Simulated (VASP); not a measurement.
# ScNb (P-6m2) in VASP: single point with PBEsol

Aim: the single point of ScNb with PBEsol.

Everything below comes from runs of VASP 6.6.1. Logs are shortened: lines on timing, memory, paths and dates and some standing lists are left out, and cuts for length are marked.

### 1 The cell of the first run

It takes space group P-6m2 (No. 187, hexagonal). The conventional cell has a = 3.066 Å, b = 3.066 Å, c = 5.072 Å, α = 90.00°, β = 90.00°, γ = 120.00°. Within 4.0 Å of Sc (site symmetry -6m2) lie 6 Sc at 3.07 Å and 6 Nb at 3.09 Å. Within 4.0 Å of Nb (site symmetry -6m2) lie 6 Nb at 3.07 Å and 6 Sc at 3.09 Å.

### 2 Single point, PBEsol

Input file INCAR:

```
  ALGO = Normal
  EDIFF = 1E-6
  ENCUT = 500
  GGA = PS
  GGA_COMPAT = F
  ISIF = 2
  ISMEAR = -1
  LASPH = T
  LCHARG = F
  LREAL = F
  LWAVE = F
  NBANDS = 19
  NELM = 120
  PREC = Accurate
  SIGMA = 0.1
```

Input file KPOINTS:

```
k-points
0
Gamma
  7 7 4
```

Input file POSCAR:

```
ScNb
1.0
    3.0656440000      0.0000000000      0.0000000000
   -1.5328220000      2.6549260000      0.0000000000
    0.0000000000      0.0000000000      5.0721940000
Sc Nb
1 1
Direct
    0.0000000000      0.0000000000      0.0000000000
    0.3333333333      0.6666666667      0.5000000000
```

Potentials or basis: VASP PAW PBE potentials, release 64 (Sc_sv, Nb_sv).

On the command line:

```console
> cat potpaw_PBE.64/Sc_sv/POTCAR potpaw_PBE.64/Nb_sv/POTCAR > POTCAR
> mpirun -np 1 vasp_std > vasp.out
```

OUTCAR:

```text
EDIFF = 1E-6
   ENCUT = 500
   GGA = PS
   ISIF = 2
   ISMEAR = -1
   LASPH = T
   LREAL = F
   NELM = 120
   PREC = Accurate

 ion  position               nearest neighbor table
   1  0.000  0.000  0.000-   2 3.09   2 3.09   2 3.09   2 3.09   2 3.09   2 3.09
   2  0.333  0.667  0.500-   1 3.09   1 3.09   1 3.09   1 3.09   1 3.09   1 3.09

  LATTYP: Found a hexagonal cell.
 ALAT       =     3.0656440000
 C/A-ratio  =     1.6545280535

  Lattice vectors:

 A1 = (   3.0656440000,   0.0000000000,   0.0000000000)
 A2 = (  -1.5328220000,   2.6549260000,   0.0000000000)
 A3 = (   0.0000000000,   0.0000000000,   5.0721940000)

Analysis of symmetry for initial positions (statically):
=====================================================================
 Subroutine PRICEL returns:
 Original cell was already a primitive cell.

 Routine SETGRP: Setting up the symmetry group for a
 hexagonal supercell.

 Subroutine GETGRP returns: Found 12 space group operations
 (whereof 12 operations were pure point group operations)
 out of a pool of 24 trial point group operations.

The static configuration has the point symmetry D_3h.

Analysis of symmetry for dynamics (positions and initial velocities):
=====================================================================
 Subroutine PRICEL returns:
 Original cell was already a primitive cell.

 Routine SETGRP: Setting up the symmetry group for a
 hexagonal supercell.

 Subroutine GETGRP returns: Found 12 space group operations
 (whereof 12 operations were pure point group operations)
 out of a pool of 24 trial point group operations.

The dynamic configuration has the point symmetry D_3h.

 Subroutine INISYM returns: Found 12 space group operations
 (whereof 12 operations are pure point group operations),
 and found     1 'primitive' translations

----------------------------------------------------------------------------------------

                                     Primitive cell

  volume of cell :      41.2829

  direct lattice vectors                    reciprocal lattice vectors
     3.065644000  0.000000000  0.000000000     0.326195736  0.188329166  0.000000000
    -1.532822000  2.654926000  0.000000000     0.000000000  0.376658332  0.000000000
     0.000000000  0.000000000  5.072194000     0.000000000  0.000000000  0.197153342

  length of vectors
     3.065644000  3.065644361  5.072194000     0.376658377  0.376658332  0.197153342

  position of ions in fractional coordinates (direct lattice)
     0.000000000  0.000000000  0.000000000
     0.333333333  0.666666667  0.500000000

  ion indices of the primitive-cell ions
   primitive index   ion index
                 1           1
                 2           2

----------------------------------------------------------------------------------------

 KPOINTS: k-points

Automatic generation of k-mesh.
 Grid dimensions read from file:
 generate k-points for:    7    7    4

 Generating k-lattice:

  Cartesian coordinates                     Fractional coordinates (reciprocal lattice)
     0.046599391  0.026904167  0.000000000     0.142857143  0.000000000  0.000000000
     0.000000000  0.053808333  0.000000000     0.000000000  0.142857143  0.000000000
     0.000000000  0.000000000  0.049288336     0.000000000  0.000000000  0.250000000

  Length of vectors
     0.053808340  0.053808333  0.049288336

  Shift w.r.t. Gamma in fractional coordinates (k-lattice)
     0.000000000  0.000000000  0.000000000

 Subroutine IBZKPT returns following result:
 ===========================================

 Found     24 irreducible k-points:

 Following reciprocal coordinates:
            Coordinates               Weight
  0.000000  0.000000  0.000000      1.000000
  0.142857  0.000000  0.000000      6.000000
  0.285714  0.000000  0.000000      6.000000
  0.428571  0.000000  0.000000      6.000000
  0.142857  0.142857  0.000000      6.000000
  0.285714  0.142857  0.000000     12.000000
[... 16 lines left out ...]
  0.428571  0.142857  0.500000      6.000000
  0.285714  0.285714  0.500000      6.000000
   k-points           NKPTS =     24   k-points in BZ     NKDIM =     24   number of bands    NBANDS=     19
   number of dos      NEDOS =    301   number of ions     NIONS =      2
   total plane-waves  NPLWV =  23040
   dimension x,y,z NGX =    24 NGY =   24 NGZ =   40
   dimension x,y,z NGXF=    48 NGYF=   48 NGZF=   80
   ions per type =               1   1
   NGX,Y,Z   is equivalent  to a cutoff of  13.01, 13.01, 13.11 a.u.
   NGXF,Y,Z  is equivalent  to a cutoff of  26.03, 26.03, 26.22 a.u.
 SYSTEM =  unknown system
   PREC   = accura    normal or accurate (medium, high low for compatibility)
   ISTART =      0    job   : 0-new  1-cont  2-samecut
   ICHARG =      2    charge: 1-file 2-atom 10-const
   ISPIN  =      1    spin polarized calculation?
   LNONCOLLINEAR =      F non collinear calculations
   LSORBIT =      F    spin-orbit coupling
   LASPH  =      T    aspherical Exc in radial PAW
   ENCUT  =  500.0 eV  36.75 Ry    6.06 a.u.   5.59  5.59  9.25*2*pi/ulx,y,z
   NELM   =    120;   NELMIN=  2; NELMDL= -5     # of ELM steps
   EDIFF  = 0.1E-05   stopping-criterion for ELM
   LREAL  =      F    real-space projection
   EDIFFG = 0.1E-04   stopping-criterion for IOM
   NSW    =      0    number of steps for IOM
   IBRION =     -1    ionic relax: 0-MD 1-quasi-New 2-CG
   NFREE  =      0    steps in history (QN), initial steepest desc. (CG)
   ISIF   =      2    stress and relaxation
   ISYM   =      2    0-nonsym 1-usesym 2-fastsym
   POTIM  = 0.5000    time-step for ionic-motion
   TEBEG  =    0.0;   TEEND  =   0.0 temperature during run
   PSTRESS=    0.0 pullay stress
   NELECT =      24.0000    total number of electrons
   NUPDOWN=      -1.0000    fix difference up-down
   EMIN   =  10.00;   EMAX   =-10.00  energy-range for DOS
   EFERMI =   0.00;   METHOD = LEGACY
   ISMEAR =    -1;   SIGMA  =   0.10  broadening in eV -4-tet -1-fermi 0-gaus
   EFERMI_NEDOS =   21; number of points for ismear=-14 and -15
   IALGO  =     38    algorithm
   IMIX   =      4    mixing-type and parameters
     AMIX     =   0.40;   BMIX     =  1.00
     AMIX_MAG =   1.60;   BMIX_MAG =  1.00
  volume/ion in A,a.u.               =      20.64       139.30
  Fermi-wavevector in a.u.,A,eV,Ry     =   1.366329  2.581987 25.400099  1.866855
  Thomas-Fermi vector in A             =   2.492479
   LORBIT       =      0    0 simple, 1 ext, 2 COOP (PROOUT), +10 PAW based schemes
   GGA     = PS    functional components
   LHFCALC =     F    Hartree Fock is set to
   AEXX    =    0.0000 exact exchange contribution
   IVDW    =     0    specifies the selected vdW correction
   LEPSILON=     F    determine dielectric tensor
   LRPA    =     F    only Hartree local field effects (RPA)
 non-spin polarized calculation
  energy-cutoff  :      500.00
  volume of cell :       41.28
 maximum number of plane-waves:      1075
 NGX is ok and might be reduce to    24
   NGX = 11   NGY = 11   NGZ = 19

 number of electron      24.0000000 magnetization

 Free energy of the ion-electron system (eV)
  ---------------------------------------------------
  ext. energy  EPLUGINS =         0.00000000
  ---------------------------------------------------
  free energy    TOTEN  =       -17.13748977 eV

  energy without entropy =      -17.05798698  energy(sigma->0) =      -17.09773838

 E-fermi :   7.0900     XC(G=0): -11.3420

 val. band max:        7.0550127664   @ k =   0.2857   0.1429   0.5000
 cond. band min:       7.0978527629   @ k =   0.1429   0.0000   0.2500
 fundamental gap:      0.0428399966
 Fermi energy:         7.0900043637

 k-point     1 :       0.0000    0.0000    0.0000
  band No.  band energies     occupation
      1     -47.5353      2.00000
      2     -41.7259      2.00000
      3     -23.7027      2.00000
      4     -23.1889      2.00000
      5     -23.1889      2.00000
      6     -20.4137      2.00000
[... 11 lines left out ...]
     18       9.3049      0.00000
     19      11.2375      0.00000

 k-point     2 :       0.1429    0.0000    0.0000
  band No.  band energies     occupation
      1     -47.5181      2.00000
      2     -41.7095      2.00000
      3     -23.6764      2.00000
      4     -23.3253      2.00000
      5     -23.2205      2.00000
      6     -20.4059      2.00000
[... 11 lines left out ...]
     18       9.5523      0.00000
     19      11.3952      0.00000

 k-point     3 :       0.2857    0.0000    0.0000
  band No.  band energies     occupation
      1     -47.4792      2.00000
      2     -41.6725      2.00000
      3     -23.6234      2.00000
      4     -23.6170      2.00000
      5     -23.2910      2.00000
      6     -20.5326      2.00000
[... 11 lines left out ...]
     18      10.5862      0.00000
     19      11.5819      0.00000

 k-point     4 :       0.4286    0.0000    0.0000
  band No.  band energies     occupation
      1     -47.4477      2.00000
      2     -41.6427      2.00000
      3     -23.8547      2.00000
      4     -23.5688      2.00000
      5     -23.3467      2.00000
      6     -20.7195      2.00000
[... 11 lines left out ...]
     18      11.6493      0.00000
     19      11.6721      0.00000

 k-point     5 :       0.1429    0.1429    0.0000
  band No.  band energies     occupation
      1     -47.4900      2.00000
      2     -41.6828      2.00000
      3     -23.6336      2.00000
      4     -23.5225      2.00000
      5     -23.2917      2.00000
      6     -20.4510      2.00000
[... 11 lines left out ...]
     18      10.4020      0.00000
     19      11.4237      0.00000
[... 334 lines left out ...]
      2     -41.6835      2.00000
      3     -23.6183      2.00000
      4     -23.5275      2.00000
      5     -23.2909      2.00000
      6     -20.4435      2.00000
[... 11 lines left out ...]
     18      10.7486      0.00000
     19      11.1252      0.00000

 k-point    22 :       0.2857    0.1429    0.5000
  band No.  band energies     occupation
      1     -47.4546      2.00000
      2     -41.6495      2.00000
      3     -23.7552      2.00000
      4     -23.5820      2.00000
      5     -23.3937      2.00000
      6     -20.6198      2.00000
[... 11 lines left out ...]
     18      11.4197      0.00000
     19      11.8101      0.00000

 k-point    23 :       0.4286    0.1429    0.5000
  band No.  band energies     occupation
      1     -47.4389      2.00000
      2     -41.6343      2.00000
      3     -23.8532      2.00000
      4     -23.5659      2.00000
      5     -23.4402      2.00000
      6     -20.6959      2.00000
[... 11 lines left out ...]
     18      11.4789      0.00000
     19      12.8038      0.00000

 k-point    24 :       0.2857    0.2857    0.5000
  band No.  band energies     occupation
      1     -47.4351      2.00000
      2     -41.6306      2.00000
      3     -23.7591      2.00000
      4     -23.5759      2.00000
      5     -23.5613      2.00000
      6     -20.6240      2.00000
[... 11 lines left out ...]
     18      11.4735      0.00000
     19      13.6375      0.00000

------------------------ aborting loop because EDIFF is reached ----------------------------------------

  FORCE on cell =-STRESS in cart. coord.  units (eV):
  Direction    XX          YY          ZZ          XY          YZ          ZX
  --------------------------------------------------------------------------------------
  -------------------------------------------------------------------------------------
  Total       -1.0292639     -1.0292642     -1.0403093      0.0000000      0.0000000     -0.0000000
  in kB      -39.9454507    -39.9454632    -40.3741183      0.0000000      0.0000000     -0.0000000
  external PRESSURE =     -40.0883441 kB  Pullay stress =       0.0000000 kB

 VOLUME and BASIS-vectors are now :
 -----------------------------------------------------------------------------
  energy-cutoff  :      500.00
  volume of cell :       41.28
      direct lattice vectors                 reciprocal lattice vectors
     3.065644000  0.000000000  0.000000000     0.326195736  0.188329166  0.000000000
    -1.532822000  2.654926000  0.000000000     0.000000000  0.376658332  0.000000000
     0.000000000  0.000000000  5.072194000     0.000000000  0.000000000  0.197153342

 POSITION                                       TOTAL-FORCE (eV/Angst)
 -----------------------------------------------------------------------------------
      0.00000      0.00000      0.00000         0.000000      0.000000      0.000000
     -0.00000      1.76995      2.53610        -0.000000      0.000000      0.000000
 -----------------------------------------------------------------------------------
    total drift:                                0.000000     -0.000000     -0.000000

  FREE ENERGIE OF THE ION-ELECTRON SYSTEM (eV)
  ---------------------------------------------------
  free  energy   TOTEN  =       -17.1374897712 eV

  energy  without entropy=      -17.0579869797  energy(sigma->0) =      -17.09773838
```

Run time: 32 s. Hardware: 1 thread of Intel Xeon 8259CL, shared host; peak memory 0.16 GiB.

What came out:

| Property | Result |
| --- | --- |
| Free energy | -17.1375 eV |
| Pressure | -4.0 GPa |
| Band gap on the k mesh | zero (band 12 reaches 7.67 eV, above the bottom of band 13 at 6.85 eV) |

Levels at points of the mesh, in eV from the Fermi level:
```csv
k point,band 10,band 11,band 12,band 13,band 14,band 15
"(0.00, 0.00, 0.00)",-2.86,0.58,0.58,0.81,1.03,2.06
"(0.00, 0.00, 0.50)",-3.73,-0.64,0.46,0.46,0.84,1.45
```

Caveat: the PAW data sets were made with another functional, which shifts forces and pressure a little.
